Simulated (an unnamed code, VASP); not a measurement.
# Cross-check of MoSe2 between VASP and the unnamed code, part 2 of 2

One calculation is typed for both programs; each brings its own data sets. How far apart do they land? The structure shown is the start of the unnamed-code relaxation below; VASP solves that cell, so the two are compared at the walk's first step.

VASP 6.6.1 and the unnamed code.

So far. Step 3 (VASP: single point, LDA, start cell, pair 1): The run ends at a pressure of -2.95 GPa, with forces up to 0.22 eV/Å.

### Step 6. VASP: single point, LDA, start cell, pair 2

Level of this step: LDA, no spin polarisation; plane waves and PAW (Se, Mo_sv) (VASP).

The same cell, functional (in two slightly different forms), mesh and smearing now go to VASP, with its own data sets.

File INCAR:

```
SYSTEM = MoSe2
PREC = Accurate
ENCUT = 400
EDIFF = 1E-06
NELM = 120
ISMEAR = 0
SIGMA = 0.02
LREAL = .FALSE.
ALGO = Normal
GGA = CA
NBANDS = 32
LASPH = .TRUE.
LORBIT = 11
LWAVE = .FALSE.
LCHARG = .FALSE.
ISIF = 2
GGA_COMPAT = .FALSE.
EFERMI = MIDGAP
KPAR = 2
```

File POSCAR:

```
MoSe2
1.0
    3.2820170000      0.0000000000      0.0000000000
   -1.6410090000      2.8423100000      0.0000000000
    0.0000000000      0.0000000000     13.2294680000
Se Mo
4 2
Direct
    0.3333333763      0.6666665494      0.6240936521
    0.6666669284      0.3333334506      0.1240936521
    0.3333333763      0.6666665494      0.8759063479
    0.6666669284      0.3333334506      0.3759063479
    0.3333333763      0.6666665494      0.2500000000
    0.6666669284      0.3333334506      0.7500000000
```

File KPOINTS:

```
Automatic mesh
0
Gamma
12 12 3
0 0 0
```

PAW data sets: Se and Mo_sv (LDA family, release 64).

Started as:

```console
> mpirun -np 2 vasp_std
```

Numbers of over 12 decimals in the logs are rounded to 6 here.

The log of the run:

```text
[... set-up lines as in an earlier step ...]
 entering main loop
       N       E                     dE             d eps       ncg     rms          rms(c)
DAV:   1     0.387989936571E+03    0.38799E+03   -0.25360E+04  2792   0.124E+03
DAV:   2    -0.257780086618E+02   -0.41377E+03   -0.40239E+03  3032   0.349E+02
DAV:   3    -0.468892830245E+02   -0.21111E+02   -0.20928E+02  3024   0.694E+01
DAV:   4    -0.473214700349E+02   -0.43219E+00   -0.43094E+00  2960   0.971E+00
[...]
DAV:  12    -0.452219712334E+02    0.10572E-04   -0.58220E-05  3008   0.412E-02    0.240E-02
DAV:  13    -0.452219686298E+02    0.26036E-05   -0.57216E-05  3160   0.415E-02    0.159E-02
DAV:  14    -0.452219676477E+02    0.98212E-06   -0.64433E-06  2784   0.154E-02
   1 F= -.45221968E+02 E0= -.45221968E+02  d E =0.000000E+00
```

From OUTCAR (step 6):

```text
  Total       -2.4891499     -2.4891498     -2.6690986      0.0000004      0.0000000      0.0000000
  in kB      -32.3152107    -32.3152085    -34.6513815      0.0000057      0.0000000      0.0000000
  external PRESSURE =     -33.0939336 kB  Pullay stress =       0.0000000 kB

 POSITION                                       TOTAL-FORCE (eV/Angst)
 -----------------------------------------------------------------------------------
      0.00000      1.89487      8.25643         0.000000      0.000000      0.219674
      1.64101      0.94744      1.64169        -0.000000      0.000000      0.219674
      0.00000      1.89487     11.58778         0.000000      0.000000     -0.219674
      1.64101      0.94744      4.97304        -0.000000     -0.000000     -0.219674
      0.00000      1.89487      3.30737        -0.000000     -0.000000     -0.000000
      1.64101      0.94744      9.92210         0.000000     -0.000000     -0.000000
 -----------------------------------------------------------------------------------
    total drift:                               -0.001648      0.000090     -0.000224

  FREE ENERGIE OF THE ION-ELECTRON SYSTEM (eV)
  ---------------------------------------------------
  free  energy   TOTEN  =       -45.2219676477 eV

  energy  without entropy=      -45.2219676477  energy(sigma->0) =      -45.22196765

[... 1 part as in an earlier step ...]

[... 2 further parts left out ...]
[key lines of the parts left out:]
E-fermi :   6.5647
```

The run ends at a pressure of -3.31 GPa, with forces up to 0.22 eV/Å.

### Step 7. Side by side

What differs besides the data sets and the points named for the pairs above, as far as they apply: the data sets hold 92 valence electrons in the unnamed code (on its PAW soft_1 files) and 52 in VASP. Total energies have different zeros and are not compared.

Forces (eV/Å; atoms numbered as in POSCAR):

```csv
atom,"unnamed code x, y, z","VASP x, y, z"
Se1,"0.000, 0.000, 0.294","0.000, 0.000, 0.220"
Se2,"0.000, 0.000, 0.294","0.000, 0.000, 0.220"
Se3,"0.000, 0.000, -0.294","0.000, 0.000, -0.220"
Se4,"0.000, 0.000, -0.294","0.000, 0.000, -0.220"
Mo5,"0.000, 0.000, 0.000","0.000, 0.000, 0.000"
Mo6,"0.000, 0.000, 0.000","0.000, 0.000, 0.000"
```

The forces differ by 35 meV/Å r.m.s., which is 34.1 % of the r.m.s. force of 0.104 eV/Å (both taken over all components).

### Step 8. The unnamed code: relaxation, LDA

The two programs are compared at the cell with which this relaxation starts, whose forces are those of its first step. The cell compared in this pair holds 115.26 Å³, against 123.41 Å³ for the pair before.

The structure compared here is the start of the unnamed-code relaxation; VASP solves that cell, so the two are compared at the walk's first step.

File input.yaml:

```yaml
crystal:
  lattice:
    - [3.2798518349, 0.0, 0.0]
    - [-1.6399259175, 2.8404350097, 0.0]
    - [0.0, 0.0, 12.3721427832]
  atoms:
    - { symbol: Se, position: [0.3333333333, 0.6666666667, 0.6109919356] }
    - { symbol: Se, position: [0.6666666667, 0.3333333333, 0.1109919356] }
    - { symbol: Se, position: [0.3333333333, 0.6666666667, 0.8890080644] }
    - { symbol: Se, position: [0.6666666667, 0.3333333333, 0.3890080644] }
    - { symbol: Mo, position: [0.3333333333, 0.6666666667, 0.25] }
    - { symbol: Mo, position: [0.6666666667, 0.3333333333, 0.75] }
kpoints:
  mp_grid: { grid: [12, 12, 3] }
hamiltonian:
  xc: lda
  pseudopotentials: { kind: paw, paw: { folder: soft_1 }, xc_functional: pbe }
scf:
  occupations: { method: gaussian, width: 0.02 }
output:
  forces: true
  stress: true
  eigenvalues: true
relax:
  adjacent_minimum: "off"
  f_tol: 0.001
  max_steps: 60
  cell: { stress_tol: 0.01, fix: [volume] }
```

Started as:

```console
> dft run input.yaml --threads 8 --pin off --max-ram 16384MiB --backend cpu --events-out ev --progress --plain --runs-dir out
```

The log of the run:

```text
[...]
Crystal: 6 atoms, lattice volume = 115.261 Å³
Basis set: ecut = 420 eV, 2333 PW (Γ)
Bands: 56, of which v1, the nominal top of the filled ones, is band 46 counted from 1 (45 counted from 0)
Symmetry: 24 space group operations
[...]
k-points: 38 of 432
[...]
cell:  # Å, volume = 115.2614 Å³
    - [3.243705, 2.8549335013784937e-11, 0]
    - [-1.621853, 2.809131, 0]
    - [0, 0, 12.649419]
  atoms:
    - { symbol: Se, position: [0.333333, 0.666667, 0.618932] }
    - { symbol: Se, position: [0.666667, 0.333333, 0.118932] }
    - { symbol: Se, position: [0.333333, 0.666667, 0.881068] }
    - { symbol: Se, position: [0.666667, 0.333333, 0.381068] }
    - { symbol: Mo, position: [0.333333, 0.666667, 0.25] }
    - { symbol: Mo, position: [0.666667, 0.333333, 0.750000] }
[key lines of the parts left out:]
SCF converged after 7 iterations
Free energy (F): -31223.207237 eV
Fermi energy:    13.053699 eV
P = ⅓ Tr σ = 0.4345 GPa (4.345 kbar)
```

Wall time 15 s (8 threads of Arm Neoverse V1, shared host); peak memory 0.73 GiB.

### Step 9. VASP: single point, LDA, start cell, pair 3

The same cell, functional (in two slightly different forms), mesh and smearing now go to VASP, with its own data sets.

INCAR is that of step 6.

File POSCAR:

```
MoSe2
1.0
    3.2798520000      0.0000000000      0.0000000000
   -1.6399260000      2.8404350000      0.0000000000
    0.0000000000      0.0000000000     12.3721430000
Se Mo
4 2
Direct
    0.3333332747      0.6666665493      0.6109918872
    0.6666667253      0.3333334507      0.1109919276
    0.3333332747      0.6666665493      0.8890080724
    0.6666667253      0.3333334507      0.3890080320
    0.3333332747      0.6666665493      0.2500000202
    0.6666667253      0.3333334507      0.7499999798
```

KPOINTS is that of step 6.

Started as:

```console
> mpirun -np 2 vasp_std
```

The log of the run:

```text
[... set-up lines as in an earlier step ...]
 entering main loop
       N       E                     dE             d eps       ncg     rms          rms(c)
DAV:   1     0.387417479825E+03    0.38742E+03   -0.25214E+04  2768   0.124E+03
DAV:   2    -0.245013639141E+02   -0.41192E+03   -0.40082E+03  2976   0.355E+02
DAV:   3    -0.467592390113E+02   -0.22258E+02   -0.22002E+02  3048   0.705E+01
DAV:   4    -0.471994643628E+02   -0.44023E+00   -0.43891E+00  2920   0.965E+00
[...]
DAV:  13    -0.450534356823E+02    0.55218E-05   -0.84025E-05  3152   0.506E-02    0.153E-02
DAV:  14    -0.450534340436E+02    0.16386E-05   -0.97879E-06  2848   0.186E-02    0.163E-03
DAV:  15    -0.450534340776E+02   -0.34020E-07   -0.33298E-07  1912   0.298E-03
   1 F= -.45053434E+02 E0= -.45053434E+02  d E =-.648392E-73
```

Hardware: 2 MPI ranks of Intel Xeon Platinum 8375C at 2.90GHz (Ice Lake), shared host.

Parts of OUTCAR (step 9):

```text
  Total       -3.8096997     -3.8096993     -5.9757995      0.0000000      0.0000000      0.0000000
  in kB      -52.9562586    -52.9562529    -83.0658599      0.0000000      0.0000000      0.0000000
  external PRESSURE =     -62.9927904 kB  Pullay stress =       0.0000000 kB

 POSITION                                       TOTAL-FORCE (eV/Angst)
 -----------------------------------------------------------------------------------
      0.00000      1.89362      7.55928        -0.000000      0.000000      1.223878
      1.63993      0.94681      1.37321         0.000000     -0.000000      1.223878
      0.00000      1.89362     10.99893        -0.000000      0.000000     -1.223878
      1.63993      0.94681      4.81286         0.000000     -0.000000     -1.223878
      0.00000      1.89362      3.09304         0.000000      0.000000      0.000000
      1.63993      0.94681      9.27911         0.000000     -0.000000     -0.000000
 -----------------------------------------------------------------------------------
    total drift:                                0.000000     -0.000716      0.001378

  FREE ENERGIE OF THE ION-ELECTRON SYSTEM (eV)
  ---------------------------------------------------
  free  energy   TOTEN  =       -45.0534340776 eV

  energy  without entropy=      -45.0534340776  energy(sigma->0) =      -45.05343408

[... 1 part as in an earlier step ...]

[... 2 further parts left out ...]
[key lines of the parts left out:]
E-fermi :   7.3623
```

The run ends at a pressure of -6.30 GPa, with forces up to 1.2 eV/Å.

### Step 10. Comparison

What differs besides the data sets and the points named for the pairs above, as far as they apply: the data sets hold 92 valence electrons in the unnamed code (on its PAW soft_1 files) and 52 in VASP. Total energies have different zeros and are not compared.

Forces (eV/Å; atoms numbered as in POSCAR):

```csv
atom,"unnamed code x, y, z","VASP x, y, z"
Se1,"0.000, 0.000, 1.288","0.000, 0.000, 1.224"
Se2,"0.000, 0.000, 1.288","0.000, 0.000, 1.224"
Se3,"0.000, 0.000, -1.288","0.000, 0.000, -1.224"
Se4,"0.000, 0.000, -1.288","0.000, 0.000, -1.224"
Mo5,"0.000, 0.000, 0.000","0.000, 0.000, 0.000"
Mo6,"0.000, 0.000, 0.000","0.000, 0.000, 0.000"
```

The forces differ by 30 meV/Å r.m.s., which is 5.2 % of the r.m.s. force of 0.577 eV/Å (both taken over all components).

### Step 11. Summary of results

| Item | Value |
| --- | --- |
| r.m.s. force difference (single point, LDA, start cell, pair 1) | 35 meV/Å |
| r.m.s. force difference (single point, LDA, start cell, pair 2) | 35 meV/Å |
| r.m.s. force difference (single point, LDA, start cell, pair 3) | 5.2 % of the r.m.s. force |

What this shows: The r.m.s. force difference is 35 meV/Å (single point, LDA, start cell, pair 1), beyond the 12 meV/Å picked in this series as the mark of a large difference. The data sets hold unlike numbers of valence electrons (92 in the unnamed code and 52 in VASP), so part of the differences may come from the potentials. What causes the difference of the single point, LDA, start cell, pair 1 pair stays open here. What causes the difference of the single point, LDA, start cell, pair 2 pair stays open here. What causes the difference of the single point, LDA, start cell, pair 3 pair stays open here. 3 further pairs of this series are not shown here. Such differences can come from data sets, numerical settings and the points named under the comparisons, not from the functional's error against experiment.

[Lines on the potential files, build, host, timing and source positions are cut from VASP's logs without a mark.]

[Logs are printed without paths, hosts, clocks, repeated set-up lines and the standing remarks that a program may print on its own settings, such as how far it seeks lower states.]

[Hosts, paths, dates, database ids (printed as entryN), source tags and the programs' standing remarks are cut or masked in the printed files.]

[VASP runs that did not converge can be left out without a line of their own.]
